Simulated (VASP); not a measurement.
# Ca2GeN2 in VASP: further runs

Ca2GeN2 is run at these levels: PBE; tasks: single point.

Everything below comes from runs of VASP 6.6.1. Logs are shortened: lines on timing, memory, paths and dates and some standing lists are left out, and cuts for length are marked.

### 1 The cell of the first run

Symmetry: I4/mmm, No. 139, tetragonal system. The conventional cell has a = 3.563 Å, b = 3.563 Å, c = 12.516 Å, α = 90.00°, β = 90.00°, γ = 90.00°. Ca (site symmetry 4mm) has 5 N at 2.43 to 2.52 Å and 4 Ge at 3.19 Å within 3.2 Å. Within 2.5 Å of Ge (site symmetry 4/mmm) lie 2 N at 1.87 Å. Within 2.6 Å of N (site symmetry 4mm) lie 1 Ge at 1.87 Å and 5 Ca at 2.43 to 2.52 Å.

The cell was generated, and may not be a known phase.

### 2 Single point, PBE

INCAR

```
PREC = Accurate
ENCUT = 600
EDIFF = 1E-6
ISMEAR = 0
SIGMA = 0.15
LREAL = False
LASPH = True
NELM = 120
ALGO = Normal
ISIF = 2
LWAVE = False
LCHARG = True
GGA = PE
LELF = True
LVHAR = True
NBANDS = 30
GGA_COMPAT = False
```

KPOINTS

```
Automatic mesh
0
Gamma
  4 4 4
```

POSCAR

```
Ca2GeN2
1.0
   -1.7813621973      1.7813621973      6.2581133508
    1.7813621973     -1.7813621973      6.2581133508
    1.7813621973      1.7813621973     -6.2581133508
Ca Ge N
2 1 2
Direct
    0.6568274174      0.6568274174      0.0000000000
    0.3431725826      0.3431725826      0.0000000000
    0.0000000000      0.0000000000      0.0000000000
    0.8506622994      0.8506622994      0.0000000000
    0.1493377006      0.1493377006      0.0000000000
```

Potentials or basis: VASP PAW PBE potentials, release 64 (Ca_sv, Ge_d, N).

Started as:

```bash
cat potpaw_PBE.64/Ca_sv/POTCAR potpaw_PBE.64/Ge_d/POTCAR potpaw_PBE.64/N/POTCAR > POTCAR
mpirun -np 1 vasp_std > vasp.out
```

OUTCAR:

```text
PREC = Accurate
   ENCUT = 600
   EDIFF = 1E-6
   ISMEAR = 0
   LREAL = False
   LASPH = True
   NELM = 120
   ISIF = 2
   GGA = PE

 ion  position               nearest neighbor table
   1  0.657  0.657  0.000-   4 2.43
   2  0.343  0.343  0.000-   5 2.43
   3  0.000  0.000  0.000-   4 1.87   5 1.87
   4  0.851  0.851  0.000-   3 1.87   1 2.43
   5  0.149  0.149  0.000-   3 1.87   2 2.43

  LATTYP: Found a body centered tetragonal cell.
 ALAT       =     3.5627243946
 C/A-ratio  =     3.5131055101

  Lattice vectors:

 A1 = (  -1.7813621973,   1.7813621973,   6.2581133508)
 A2 = (   1.7813621973,  -1.7813621973,   6.2581133508)
 A3 = (   1.7813621973,   1.7813621973,  -6.2581133508)

Analysis of symmetry for initial positions (statically):
=====================================================================
 Subroutine PRICEL returns:
 Original cell was already a primitive cell.

 Routine SETGRP: Setting up the symmetry group for a
 body centered tetragonal supercell.

 Subroutine GETGRP returns: Found 16 space group operations
 (whereof 16 operations were pure point group operations)
 out of a pool of 16 trial point group operations.

The static configuration has the point symmetry D_4h.

Analysis of symmetry for dynamics (positions and initial velocities):
=====================================================================
 Subroutine PRICEL returns:
 Original cell was already a primitive cell.

 Routine SETGRP: Setting up the symmetry group for a
 body centered tetragonal supercell.

 Subroutine GETGRP returns: Found 16 space group operations
 (whereof 16 operations were pure point group operations)
 out of a pool of 16 trial point group operations.

The dynamic configuration has the point symmetry D_4h.

 Subroutine INISYM returns: Found 16 space group operations
 (whereof 16 operations are pure point group operations),
 and found     1 'primitive' translations

----------------------------------------------------------------------------------------

                                     Primitive cell

  volume of cell :      79.4343

  direct lattice vectors                    reciprocal lattice vectors
    -1.781362197  1.781362197  6.258113351     0.000000000  0.280684075  0.079896284
     1.781362197 -1.781362197  6.258113351     0.280684075  0.000000000  0.079896284
     1.781362197  1.781362197 -6.258113351     0.280684075  0.280684075  0.000000000

  length of vectors
     6.746145957  6.746145957  6.746145957     0.291833798  0.291833798  0.396947225

  position of ions in fractional coordinates (direct lattice)
     0.656827417  0.656827417  0.000000000
     0.343172583  0.343172583  0.000000000
     0.000000000  0.000000000  0.000000000
     0.850662299  0.850662299  0.000000000
     0.149337701  0.149337701  0.000000000

  ion indices of the primitive-cell ions
   primitive index   ion index
                 1           1
                 2           2
                 3           3
                 4           4
                 5           5

----------------------------------------------------------------------------------------

 KPOINTS: Automatic mesh

Automatic generation of k-mesh.
 Grid dimensions read from file:
 generate k-points for:    4    4    4

 Generating k-lattice:

  Cartesian coordinates                     Fractional coordinates (reciprocal lattice)
     0.000000000  0.070171019  0.019974071     0.250000000  0.000000000  0.000000000
     0.070171019  0.000000000  0.019974071     0.000000000  0.250000000  0.000000000
     0.070171019  0.070171019  0.000000000     0.000000000  0.000000000  0.250000000

  Length of vectors
     0.072958450  0.072958450  0.099236806

  Shift w.r.t. Gamma in fractional coordinates (k-lattice)
     0.000000000  0.000000000  0.000000000

 Subroutine IBZKPT returns following result:
 ===========================================

 Found     13 irreducible k-points:

 Following reciprocal coordinates:
            Coordinates               Weight
  0.000000  0.000000  0.000000      1.000000
  0.250000  0.000000  0.000000      8.000000
  0.500000  0.000000  0.000000      4.000000
  0.250000  0.250000  0.000000      8.000000
  0.500000  0.250000  0.000000     16.000000
 -0.250000  0.250000  0.000000      4.000000
  0.500000  0.500000  0.000000      2.000000
  0.250000  0.250000  0.250000      2.000000
 -0.250000  0.250000  0.250000      4.000000
  0.500000  0.500000  0.250000      4.000000
 -0.250000  0.500000  0.250000      8.000000
 -0.250000 -0.250000  0.250000      2.000000
  0.500000  0.500000  0.500000      1.000000
   k-points           NKPTS =     13   k-points in BZ     NKDIM =     13   number of bands    NBANDS=     30
   number of dos      NEDOS =    301   number of ions     NIONS =      5
   total plane-waves  NPLWV = 157464
   dimension x,y,z NGX =    54 NGY =   54 NGZ =   54
   dimension x,y,z NGXF=   108 NGYF=  108 NGZF=  108
   ions per type =               2   1   2
   NGX,Y,Z   is equivalent  to a cutoff of  13.31, 13.31, 13.31 a.u.
   NGXF,Y,Z  is equivalent  to a cutoff of  26.61, 26.61, 26.61 a.u.
 SYSTEM =  unknown system
   PREC   = accura    normal or accurate (medium, high low for compatibility)
   ISTART =      0    job   : 0-new  1-cont  2-samecut
   ICHARG =      2    charge: 1-file 2-atom 10-const
   ISPIN  =      1    spin polarized calculation?
   LNONCOLLINEAR =      F non collinear calculations
   LSORBIT =      F    spin-orbit coupling
   LASPH  =      T    aspherical Exc in radial PAW
   ENCUT  =  600.0 eV  44.10 Ry    6.64 a.u.  13.47 13.47 13.47*2*pi/ulx,y,z
   NELM   =    120;   NELMIN=  2; NELMDL= -5     # of ELM steps
   EDIFF  = 0.1E-05   stopping-criterion for ELM
   LREAL  =      F    real-space projection
   EDIFFG = 0.1E-04   stopping-criterion for IOM
   NSW    =      0    number of steps for IOM
   IBRION =     -1    ionic relax: 0-MD 1-quasi-New 2-CG
   NFREE  =      0    steps in history (QN), initial steepest desc. (CG)
   ISIF   =      2    stress and relaxation
   ISYM   =      2    0-nonsym 1-usesym 2-fastsym
   POTIM  = 0.5000    time-step for ionic-motion
   TEBEG  =    0.0;   TEEND  =   0.0 temperature during run
   PSTRESS=    0.0 pullay stress
   NELECT =      44.0000    total number of electrons
   NUPDOWN=      -1.0000    fix difference up-down
   EMIN   =  10.00;   EMAX   =-10.00  energy-range for DOS
   EFERMI =   0.00;   METHOD = LEGACY
   ISMEAR =     0;   SIGMA  =   0.15  broadening in eV -4-tet -1-fermi 0-gaus
   EFERMI_NEDOS =   21; number of points for ismear=-14 and -15
   IALGO  =     38    algorithm
   IMIX   =      4    mixing-type and parameters
     AMIX     =   0.40;   BMIX     =  1.00
     AMIX_MAG =   1.60;   BMIX_MAG =  1.00
  volume/ion in A,a.u.               =      15.89       107.21
  Fermi-wavevector in a.u.,A,eV,Ry     =   1.344486  2.540711 24.594487  1.807644
  Thomas-Fermi vector in A             =   2.472476
   LORBIT       =      0    0 simple, 1 ext, 2 COOP (PROOUT), +10 PAW based schemes
   GGA     = PE    functional components
   LHFCALC =     F    Hartree Fock is set to
   AEXX    =    0.0000 exact exchange contribution
   IVDW    =     0    specifies the selected vdW correction
   LEPSILON=     F    determine dielectric tensor
   LRPA    =     F    only Hartree local field effects (RPA)
 non-spin polarized calculation
 Gauss-broadening in eV      SIGMA  =   0.15
  energy-cutoff  :      600.00
  volume of cell :       79.43
 maximum number of plane-waves:      2668
 NGX is ok and might be reduce to    54
   NGX = 27   NGY = 27   NGZ = 27

 number of electron      44.0000006 magnetization

 Free energy of the ion-electron system (eV)
  ---------------------------------------------------
  ext. energy  EPLUGINS =         0.00000000
  ---------------------------------------------------
  free energy    TOTEN  =       -28.06878837 eV

  energy without entropy =      -28.06032840  energy(sigma->0) =      -28.06455838

 E-fermi :   4.8503     XC(G=0): -10.4515

 val. band max:        4.7497426084   @ k =   0.5000   0.5000   0.2500
 cond. band min:       4.9408856339   @ k =   0.5000   0.5000   0.5000
 fundamental gap:      0.1911430254
 Fermi energy:         4.8503300631

 k-point     1 :       0.0000    0.0000    0.0000
  band No.  band energies     occupation
      1     -35.0319      2.00000
      2     -34.9723      2.00000
      3     -20.1905      2.00000
      4     -20.1795      2.00000
      5     -20.1765      2.00000
      6     -20.0473      2.00000
[... 22 lines left out ...]
     29       9.2753      0.00000
     30      10.0506      0.00000

 k-point     2 :       0.2500    0.0000    0.0000
  band No.  band energies     occupation
      1     -35.0135      2.00000
      2     -34.9713      2.00000
      3     -20.1850      2.00000
      4     -20.1822      2.00000
      5     -20.1748      2.00000
      6     -20.0500      2.00000
[... 22 lines left out ...]
     29      10.1886      0.00000
     30      10.7540      0.00000

 k-point     3 :       0.5000    0.0000    0.0000
  band No.  band energies     occupation
      1     -34.9840      2.00000
      2     -34.9814      2.00000
      3     -20.1849      2.00000
      4     -20.1819      2.00000
      5     -20.1707      2.00000
      6     -20.0527      2.00000
[... 22 lines left out ...]
     29      10.4624      0.00000
     30      10.6166      0.00000

 k-point     4 :       0.2500    0.2500    0.0000
  band No.  band energies     occupation
      1     -34.9973      2.00000
      2     -34.9688      2.00000
      3     -20.1851      2.00000
      4     -20.1778      2.00000
      5     -20.1737      2.00000
      6     -20.0503      2.00000
[... 253 lines left out ...]
     29      10.5276      0.00000
     30      10.7086      0.00000

 k-point    12 :      -0.2500   -0.2500    0.2500
  band No.  band energies     occupation
      1     -35.0304      2.00000
      2     -34.9738      2.00000
      3     -20.1905      2.00000
      4     -20.1795      2.00000
      5     -20.1765      2.00000
      6     -20.0472      2.00000
[... 22 lines left out ...]
     29      10.1083      0.00000
     30      10.1855      0.00000

 k-point    13 :       0.5000    0.5000    0.5000
  band No.  band energies     occupation
      1     -35.0289      2.00000
      2     -34.9753      2.00000
      3     -20.1905      2.00000
      4     -20.1795      2.00000
      5     -20.1765      2.00000
      6     -20.0472      2.00000
[... 22 lines left out ...]
     29      10.1157      0.00000
     30      10.1920      0.00000

------------------------ aborting loop because EDIFF is reached ----------------------------------------

  FORCE on cell =-STRESS in cart. coord.  units (eV):
  Direction    XX          YY          ZZ          XY          YZ          ZX
  --------------------------------------------------------------------------------------
  -------------------------------------------------------------------------------------
  Total        0.0197046      0.0197046      0.0283804      0.0000000      0.0000000      0.0000000
  in kB        0.3974398      0.3974398      0.5724278      0.0000000      0.0000000      0.0000000
  external PRESSURE =       0.4557691 kB  Pullay stress =       0.0000000 kB

 VOLUME and BASIS-vectors are now :
 -----------------------------------------------------------------------------
  energy-cutoff  :      600.00
  volume of cell :       79.43
      direct lattice vectors                 reciprocal lattice vectors
    -1.781362197  1.781362197  6.258113351     0.000000000  0.280684075  0.079896284
     1.781362197 -1.781362197  6.258113351     0.280684075  0.000000000  0.079896284
     1.781362197  1.781362197 -6.258113351     0.280684075  0.280684075  0.000000000

 POSITION                                       TOTAL-FORCE (eV/Angst)
 -----------------------------------------------------------------------------------
      0.00000      0.00000      8.22100         0.000000      0.000000     -0.027020
      0.00000      0.00000      4.29523        -0.000000     -0.000000      0.027020
      0.00000      0.00000      0.00000        -0.000000     -0.000000     -0.000000
      0.00000      0.00000     10.64708         0.000000      0.000000      0.061404
      0.00000      0.00000      1.86914        -0.000000     -0.000000     -0.061404
 -----------------------------------------------------------------------------------
    total drift:                               -0.000000      0.000000      0.000000

  FREE ENERGIE OF THE ION-ELECTRON SYSTEM (eV)
  ---------------------------------------------------
  free  energy   TOTEN  =       -28.0687883654 eV

  energy  without entropy=      -28.0603284025  energy(sigma->0) =      -28.06455838
```

Run time: 4.4 min. Hardware: 1 thread of Intel Xeon (Emerald Rapids), shared host; peak memory 0.39 GiB.

Results:

```yaml
Free_energy: -28.0688 eV
Pressure: 0.0 GPa
Largest_force: 0.061 eV/Å
Band_gap_on_the_k_mesh: zero (bands 22 and 23 overlap by 0.20 eV)
```

Forces in eV/Å, atoms in the order of the input:
```
Ca   0.000  0.000 -0.027
Ca   0.000  0.000  0.027
Ge   0.000  0.000  0.000
N    0.000  0.000  0.061
N    0.000  0.000 -0.061
```

Levels at points of the mesh, in eV from the Fermi level:
| k point | band 18 | band 19 | band 20 | band 21 | band 22 | band 23 | band 24 | band 25 | band 26 | band 27 |
| --- | --- | --- | --- | --- | --- | --- | --- | --- | --- | --- |
| (0.00, 0.00, 0.00) | -2.13 | -2.13 | -1.58 | -1.51 | -1.51 | 1.83 | 2.62 | 3.20 | 3.20 | 4.42 |
| (0.50, 0.00, 0.00) | -4.01 | -3.56 | -2.84 | -2.33 | -0.99 | 0.48 | 4.05 | 4.21 | 4.65 | 4.86 |
| (0.50, 0.50, 0.00) | -3.94 | -3.84 | -2.64 | -2.20 | -0.75 | 0.75 | 1.25 | 2.34 | 2.56 | 4.85 |
| (0.50, 0.50, 0.50) | -2.15 | -2.15 | -1.34 | -1.34 | 0.09 | 1.50 | 2.10 | 2.10 | 3.26 | 3.75 |

Caveat: the k points lie up to 0.46 Å⁻¹ apart.

### 3 Single point, PBE

This run uses another cell than the first one, of 18.22 Å³/atom.

INCAR

```
  PREC = Accurate
  ENCUT = 600
  EDIFF = 1E-6
  ISMEAR = 0
  SIGMA = 0.15
  LREAL = F
  LASPH = T
  NELM = 120
  ALGO = Normal
  ISIF = 2
  LWAVE = F
  LCHARG = F
  GGA = PE
  NBANDS = 30
  GGA_COMPAT = F
```

KPOINTS

```
Automatic mesh
0
Gamma
  3 3 3
```

POSCAR

```
Ca2GeN2
1.0
    0.0000000000      4.5951873990      3.1296309792
    3.1666681889      0.0000000000      3.1296309792
    3.1666681889      4.5951873990      0.0000000000
Ca Ge N
2 1 2
Direct
    0.5402166245      0.8882330324      0.1117669676
    0.8882330324      0.5402166245      0.4597833755
    0.2139455882      0.2139455882      0.7860544118
   -0.0356877275     -0.0356877275      0.5356877275
    0.4643122725      0.4643122725      1.0356877275
```

Potentials or basis: VASP PAW PBE potentials, release 64 (Ca_sv, Ge_d, N).

Started as:

```bash
cat potpaw_PBE.64/Ca_sv/POTCAR potpaw_PBE.64/Ge_d/POTCAR potpaw_PBE.64/N/POTCAR > POTCAR
mpirun -np 1 vasp_std > vasp.out
```

It took 57 s on 1 thread of Intel Xeon 8481C, shared host; peak memory 0.28 GiB.

Results (log left out):

* Free energy: -23.8316 eV
* Pressure: 0.4 GPa
* Largest force: 0.020 eV/Å
* Band gap on the k mesh: zero (bands 22 and 23 overlap by 0.31 eV)

Forces on the atoms (eV/Å):
```
Ca   0.000 -0.019  0.003
Ca   0.000  0.019  0.003
Ge   0.000  0.000  0.001
N    0.000  0.000 -0.003
N    0.000  0.000 -0.003
```

Stress tensor (GPa, compression positive):
```
 0.23  0.00  0.00
 0.00 -0.02  0.00
 0.00  0.00  0.87
```

Levels at points of the mesh, in eV from the Fermi level:
```csv
k point,band 18,band 19,band 20,band 21,band 22,band 23,band 24,band 25,band 26,band 27
"(0.00, 0.00, 0.00)",-1.32,-1.27,-1.17,-0.52,-0.50,1.35,1.37,2.55,3.24,4.13
```

Caveat: the k points lie up to 0.52 Å⁻¹ apart.

The gap in the log of VASP goes by the Fermi energy; the results here count the filled bands.